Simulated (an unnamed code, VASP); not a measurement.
# Hf (Hafnium): VASP beside the unnamed code

Wanted: the spread between two codes on one cell, functional and k mesh. The structure shown comes from an earlier run, which isn't shown and may have moved the atoms alone.

Calculated with the unnamed code; plane waves, with VASP 6.6.1 beside it; PBEsol.

## Step 1: The structure

The structure is hexagonal, space group P6_3/mmc (No. 194). The conventional cell has a = 3.159 Å, b = 3.159 Å, c = 4.997 Å, α = 90.00°, β = 90.00°, γ = 120.00°. Nearest to Hf lie 12 Hf at 3.09 to 3.16 Å.

## Step 2: unnamed code: elastic constants, PBEsol

The unnamed code runs on its default PAW (the set named soft_2) files.

Elastic constants are differences of stresses under small strains, so they test the stress and the mesh.

File input.yaml:

```yaml
crystal:
  lattice:
    - [3.159484915, 0.0, 0.0]
    - [-1.5797424575, 2.7361941993, 0.0]
    - [0.0, 0.0, 4.9973963778]
  atoms:
    - { symbol: Hf, position: [0.3333333333, 0.6666666667, 0.25] }
    - { symbol: Hf, position: [0.6666666667, 0.3333333333, 0.75] }
kpoints:
  mp_grid: { grid: [21, 21, 12] }
hamiltonian:
  xc: pbesol
scf:
  occupations: { method: methfessel_paxton, width: 0.25 }
output:
  forces: true
  stress: true
  eigenvalues: true
elastic:
  mode: relaxed_ion
  stencil: two_point
  amplitude: 0.01
```

The run is started by

```sh
$ dft run input.yaml --threads 4 --pin off --max-ram 16384MiB --backend cpu --events-out ev --progress --plain --runs-dir out
```

Numbers of over 12 decimals in the logs are rounded to 6 here.

The log of the run:

```text
Engine: dft, aarch64-unknown-linux-gnu
Pseudopotentials: kind: paw
Pseudopotential: Hf, paw, valence charge 26, recommended cutoff 420 eV (normal), Hf.paw
Functional definition: PBEsol
  exchange = pbesol_x
  correlation = pbesol_c
Crystal: 2 atoms, lattice volume = 43.202 Å³
Basis set: ecut = 420 eV, 845 PW (Γ), exchange–correlation on 48×48×72 points (8 copies of the dense FFT grid, shifted against one another)
Bands: 32, of which v1, the nominal top of the filled ones, is band 26 counted from 1 (25 counted from 0)
Symmetry: 24 space group operations
Space group: P63/mmc (ITA 194), of the structure as read, at distance tolerance 3.5e-5 Å
k-points: 336 of 5292
Non-local potential: Hf, projectors of the file, l = 0: 3, l = 1: 2, l = 2: 2, l = 3: 3
PAW form: soft (Blöchl's): semilocal exchange-correlation on the pseudo side does not see the compensation charge
PAW frozen core: Hf, regenerated for the run's functional, and the local potential with it (the file was generated under x = pbe(κ = 0.804, μ = 0.219515), c = pbe(β = 0.066725))
PAW one-centre angular grid: Hf, 590 points (default); XC on 64 Gauss nodes
Initial density: superposition of atomic densities (neutral atoms: chi_scale 0, normalization atom), corrected by the library's trained network
Initial wavefunctions: pseudopotential atomic-orbital guess
Functional: x = pbesol(κ = 0.804, μ = 0.123457), c = pbesol(β = 0.046)
SCF iter   1: F=—  HF=-31196.048361 eV  |F-HF|=—  |Δ(HF+E_count)|=         —  Δρ=3.23e-3  dr2=2.10e-3  ethr=1.77e-3  ⟨swp⟩=4.1  Hψ=34594  notcnv=0
preconditioner: auto → Kerker (q_TF=auto, 2.814 Å⁻¹)  [metal: Δε(μ)=0.015 eV  Ē_g=17.534 eV  σ=0.250 eV  W_gap=0.05  n_scr=22 (ndim 8)  ℏωp=39.1 eV  f_vac=0.000  D(μ)=1.53/eV (n_scr^D=10)]
SCF iter   2: F=—  HF=-31196.048775 eV  |F-HF|=—  |Δ(HF+E_count)|=   4.13e-4  S|Δr|=    0.00e0  Δρ=1.88e-3  dr2=6.63e-4  ethr=4.04e-6  ⟨swp⟩=2.0  Hψ=20143  notcnv=0
SCF iter   3: F=—  HF=-31196.048954 eV  |F-HF|=—  |Δ(HF+E_count)|=   1.79e-4  S|Δr|=    0.00e0  Δρ=7.51e-4  dr2=1.72e-4  ethr=1.27e-6  ⟨swp⟩=2.0  Hψ=15462  notcnv=0
SCF iter   4: F=—  HF=-31196.048911 eV  |F-HF|=—  |Δ(HF+E_count)|=   4.31e-5  S|Δr|=    0.00e0  Δρ=1.76e-4  dr2=8.89e-6  ethr=3.30e-7  ⟨swp⟩=2.0  Hψ=19139  notcnv=0
SCF iter   5: F=—  HF=-31196.048918 eV  |F-HF|=—  |Δ(HF+E_count)|=   7.74e-6  S|Δr|=    0.00e0  Δρ=3.78e-5  dr2=3.44e-7  ethr=1.71e-8  ⟨swp⟩=2.0  Hψ=19454  notcnv=0
SCF iter   6: F=—  HF=-31196.048919 eV  |F-HF|=—  |Δ(HF+E_count)|=   3.75e-7  S|Δr|=    0.00e0  Δρ=8.33e-6  dr2=2.20e-8  ethr=6.62e-10  ⟨swp⟩=1.1  Hψ=10916  notcnv=0
SCF iter   7: F=—  HF=-31196.048919 eV  |F-HF|=—  |Δ(HF+E_count)|=   2.48e-9  S|Δr|=    0.00e0  Δρ=2.46e-6  dr2=1.45e-9  ethr=4.23e-11  ⟨swp⟩=2.0  Hψ=19455  notcnv=0
SCF iter   8: F=—  HF=-31196.048919 eV  |F-HF|=—  |Δ(HF+E_count)|=  6.48e-10  S|Δr|=    0.00e0  Δρ=1.01e-6  dr2=2.07e-10  ethr=2.80e-12  ⟨swp⟩=2.0  Hψ=18233  notcnv=0
SCF iter   9: F=—  HF=-31196.048919 eV  |F-HF|=—  |Δ(HF+E_count)|=  6.91e-11  S|Δr|=    0.00e0  Δρ=2.08e-7  dr2=1.03e-11  ethr=3.97e-13 (applied; sched 1.00e-12)  ⟨swp⟩=2.0  Hψ=18572  notcnv=0
SCF iter  10: F=—  HF=-31196.048919 eV  |F-HF|=—  |Δ(HF+E_count)|=  7.28e-12  S|Δr|=    0.00e0  Δρ=2.94e-8  dr2=3.22e-13  ethr=1.98e-14 (applied; sched 1.00e-12)  ⟨swp⟩=2.0  Hψ=18611  notcnv=0  defer=8
[...]
SCF 1 converged in 11 iterations: F = -31196.048919 eV  dr2 = 7.12e-15
  greatest PAW one-centre occupation: 0.998 electrons in one spin orbital (limit 2), on the Hf atom at site 1 (counted from 0), in its partial waves of l = 0
Crystal: 2 atoms, lattice volume = 42.770 Å³
Basis set: ecut = 420 eV, 837 PW (Γ), exchange–correlation on 48×48×72 points (8 copies of the dense FFT grid, shifted against one another)
Symmetry: 8 space group operations
k-points: 847 of 5292
Initial density: handed on by an earlier stage of this run
Initial wavefunctions: pseudopotential atomic-orbital guess (no wavefunctions were taken with the density)
[...]
preconditioner: auto → Kerker (q_TF=auto, 2.819 Å⁻¹)  [metal: Δε(μ)=0.003 eV  Ē_g=17.008 eV  σ=0.250 eV  W_gap=0.01  n_scr=22 (ndim 8)  ℏωp=39.3 eV  f_vac=0.000  D(μ)=1.43/eV (n_scr^D=8)]
[...]
SCF 18 converged in 7 iterations: F = -31196.048231 eV  dr2 = 3.78e-14
relax step   2: F+E_penalty+E_count = -31196.04823063 eV  Δ(F+E_penalty+E_count) = -9.091e-9 eV  max|allowed force component| = 3.117e-4 eV/Å  Δτ_max = 0.0002 Å  (7 SCF iters, accepted)
[...]
SCF iter   4: F=—  HF=-31196.048231 eV  |F-HF|=—  |Δ(HF+E_count)|=  1.46e-11  S|Δr|=    0.00e0  Δρ=1.41e-7  dr2=5.94e-12  ethr=2.98e-13 (applied; sched 1.00e-12)  ⟨swp⟩=2.0  Hψ=71456  notcnv=0
SCF iter   5: F=—  HF=-31196.048231 eV  |F-HF|=—  |Δ(HF+E_count)|=  1.46e-11  S|Δr|=    0.00e0  Δρ=7.67e-8  dr2=1.13e-12  ethr=1.14e-14 (applied; sched 1.00e-12)  ⟨swp⟩=2.4  Hψ=84059  notcnv=0
SCF iter   6: F=—  HF=-31196.048231 eV  |F-HF|=—  |Δ(HF+E_count)|=    0.00e0  S|Δr|=    0.00e0  Δρ=2.33e-8  dr2=1.58e-13  ethr=2.18e-15 (applied; sched 1.00e-12)  ⟨swp⟩=2.0  Hψ=80813  notcnv=0
SCF iter   7: F=-31196.048231 eV  HF=-31196.048231 eV  |F-HF|=7.28e-12  |Δ(HF+E_count)|=  7.28e-12  S|Δr|=    0.00e0  Δρ=4.85e-9  dr2=6.91e-15  ethr=1.00e-12  ⟨swp⟩=4.3  Hψ=164989  notcnv=0
SCF 19 converged in 7 iterations: F = -31196.048231 eV  dr2 = 6.91e-15
relax step   3: F+E_penalty+E_count = -31196.04823066 eV  Δ(F+E_penalty+E_count) = -2.417e-8 eV  max|allowed force component| = 3.839e-6 eV/Å  Δτ_max = 0.0001 Å  (7 SCF iters, accepted)
iter 1 solved again at ethr=1.00e-12 eV; its pass at ethr=3.10e-3 eV (dr2=3.30e-12 eV) is discarded
SCF iter   1: F=—  HF=-31196.048227 eV  |F-HF|=—  |Δ(HF+E_count)|=         —  Δρ=1.86e-7  dr2=3.64e-12  ethr=1.00e-12  ⟨swp⟩=2.4  Hψ=194242  notcnv=0
SCF iter   2: F=—  HF=-31196.048231 eV  |F-HF|=—  |Δ(HF+E_count)|=   3.21e-6  S|Δr|=    0.00e0  Δρ=7.73e-8  dr2=5.63e-13  ethr=7.00e-15 (applied; sched 1.00e-12)  ⟨swp⟩=3.0  Hψ=116396  notcnv=0
SCF iter   3: F=—  HF=-31196.048231 eV  |F-HF|=—  |Δ(HF+E_count)|=  7.28e-12  S|Δr|=    0.00e0  Δρ=5.36e-8  dr2=2.76e-13  ethr=1.00e-12  ⟨swp⟩=4.9  Hψ=180002  notcnv=0
SCF iter   4: F=—  HF=-31196.048231 eV  |F-HF|=—  |Δ(HF+E_count)|=  7.28e-12  S|Δr|=    0.00e0  Δρ=4.04e-8  dr2=1.62e-13  ethr=5.31e-16 (applied; sched 1.00e-12)  ⟨swp⟩=1.0  Hψ=44704  notcnv=0
SCF iter   5: F=-31196.048231 eV  HF=-31196.048231 eV  |F-HF|=3.64e-12  |Δ(HF+E_count)|=  7.28e-12  S|Δr|=    0.00e0  Δρ=1.72e-8  dr2=3.27e-14  ethr=1.00e-12  ⟨swp⟩=3.9  Hψ=137748  notcnv=0
SCF 20 converged in 5 iterations: F = -31196.048231 eV  dr2 = 3.27e-14
SCF converged after 11 iterations
Stability not checked: this state was not tested for a lower state beside it, because cold or Methfessel-Paxton smearing, or corrected tetrahedra, fill the levels in a way that the test cannot read (fill_not_monotonic; see scf.lower_state_search)
Free energy (F): -31196.048919 eV
Harris-Foulkes:  -31196.048919 eV  (|F-HF|=3.64e-12)
Internal energy: -31196.054972 eV  (E = F + TS)
E sigma→0 (E₀):  -31196.050432 eV
Entropy (-TS):   0.006053 eV (3.026 meV/atom)
Fermi energy:    20.535000 eV
--- Per-component energies (eV) ---
  E_band       = 109.102204
  E_kinetic    = 851.347849
  E_local      = -9967.389080  (includes V_loc(G=0)·N_el)
  E_nonlocal   = -2477.135183
  E_hartree    = 4699.477744
  E_xc         = -596.346752
  E_vxc        = -533.011840  (∫ρ·V_xc dr)
  E_paw        = -13615.303520  (= ΣΔE_a)
  E_vpaw       = 2836.334970  (= ΣTr[D̂ρ^β])
  E_aug_tail   = -0.000003  (compensation charges beyond the density's cutoff)
  E_ewald      = -10093.208210
  E_core_change = 2.502183  (= ΣΔE_core)
  E_smearing   = 0.006053  (= −TS)
  E_closure    = 0.000000  (closes the sum)
  Σ components = -31196.048919   (vs F -31196.048919, Δ=0.00e0)
--- Forces (eV/Å), atoms counted from 1 ---
  atom   1  Hf     0.00000000    -0.00000000     0.00000000
  atom   2  Hf     0.00000000     0.00000000     0.00000000
  max |Σ_I F_I| component: 1.85e-17 eV/Å
--- Stress (GPa, compression-positive) ---
        0.011509       0.000000       0.000000
        0.000000       0.011509       0.000000
        0.000000       0.000000       0.004204
  P = ⅓ Tr σ = 0.0091 GPa (0.091 kbar)
--- Band table (eV; the first three rows and the last of 336) ---
  k-point 0: bands = [... 22 lower, 13.0188, 16.6899, 21.3147, 21.6806, 21.6806, 21.9778, 22.5417, 22.5417, ... 2 higher]
  k-point 1: bands = [... 22 lower, 13.0860, 16.6624, 21.2077, 21.6373, 21.6373, 21.9190, 22.4837, 22.4837, ... 2 higher]
  k-point 2: bands = [... 22 lower, 13.2842, 16.5661, 20.9494, 21.5467, 21.5467, 21.7514, 22.3294, 22.3294, ... 2 higher]
  k-point 335: bands = [... 22 lower, 18.6788, 18.6788, 19.0085, 19.0085, 20.3693, 20.3693, 23.0867, 23.0867, ... 2 higher]
--- Elastic constants: 3 strain directions × 2 members + reference (group order 24) ---
  dense FFT box of the reference and of every strained cell: 24×24×36
  strains applied: 11, 33, 23; error gains: componentwise 1.00 (the most a stress slope's error grows in a printed constant), spectral 1.41 (1 for all six strains in a standard setting)
  C = ∂σ_k/∂η_j (tension-positive GPa; Voigt order 11 22 33 23 13 12):
       186.797     75.333     72.956      0.000      0.000      0.000
        75.333    186.797     72.956      0.000      0.000      0.000
        72.956     72.956    206.506      0.000      0.000      0.000
         0.000      0.000      0.000     50.967     -0.000      0.000
         0.000      0.000      0.000     -0.000     50.967      0.000
        -0.000      0.000      0.000      0.000      0.000     55.732
  reference stress σ⁰ (GPa):     -0.012     -0.012     -0.004     -0.000     -0.000     -0.000
  C* (energy form; C + prestress term) asymmetry max|C*_kj − C*_jk| = 7.165e-3 GPa — a small one proves nothing (zero by symmetry where the batch's group is 432, −43m or m−3m); a large one is finite-difference/SCF noise where every solve meets its electron count
  moduli (Voigt/Reuss/Hill, GPa): K = 113.62/113.45/113.53   G = 55.46/55.06/55.26   E = 142.64   ν = 0.291
  mechanically stable: yes (min eigenvalue of sym C = 50.97 GPa)
  the stresses are not corrected for the forces that the relaxations left standing (`elastic.f_tol`)
  strain η (Voigt 11):  stress-route row diagonal C_11 = 186.80 GPa, energy-path curvature d²(F+E_count+ΔE)/dδ²/Ω₀ = 186.85 GPa
         δ    σ_11 (GPa)             F (eV)   n_scf  n_hpsi   n_pw
    -1.000e-2      -1.9384      -31196.0463161       5  427630    849   relax 4 steps, max|allowed force component| 2.74e-7 eV/Å
     1.000e-2       1.7976      -31196.0464843       5  424503    872   relax 3 steps, max|allowed force component| 1.12e-5 eV/Å
  strain η (Voigt 33):  stress-route row diagonal C_33 = 206.51 GPa, energy-path curvature d²(F+E_count+ΔE)/dδ²/Ω₀ = 206.41 GPa
         δ    σ_33 (GPa)             F (eV)   n_scf  n_hpsi   n_pw
    -1.000e-2      -2.1319      -31196.0460672      10  246130    848   relax 0 steps, max|allowed force component| 5.55e-17 eV/Å
     1.000e-2       1.9982      -31196.0462023       8  212258    864   relax 0 steps, max|allowed force component| 0.00e0 eV/Å
  strain η (Voigt 23):  stress-route row diagonal C_44 = 50.97 GPa, energy-path curvature d²(F+E_count+ΔE)/dδ²/Ω₀ = 51.00 GPa
         δ    σ_23 (GPa)             F (eV)   n_scf  n_hpsi   n_pw
    -1.000e-2      -0.5097      -31196.0482307       5  703432    857   relax 3 steps, max|allowed force component| 3.84e-6 eV/Å
     1.000e-2       0.5097      -31196.0482307       5  703792    857   relax 3 steps, max|allowed force component| 3.84e-6 eV/Å
```

Elapsed: 5.7 min, on 4 threads of Arm Neoverse V1, shared host; peak memory 1.6 GiB.

In the SCF lines HF is the Harris–Foulkes energy and dr2 the Hartree energy of the density residual, in eV; the loop may stop once dr2 is under the threshold and the program's other checks hold. Hψ counts applications of the Hamiltonian.

(Continued in part 2 of 2.)

[Lines on the potential files, build, host, timing and source positions are cut from VASP's logs without a mark.]

[Logs are printed without paths, hosts, clocks, repeated set-up lines and the standing remarks that a program may print on its own settings, such as how far it seeks lower states.]

[Hosts, paths, dates, database ids (printed as entryN), source tags and the programs' standing remarks are cut or masked in the printed files.]

[VASP runs that did not converge can be left out without a line of their own.]
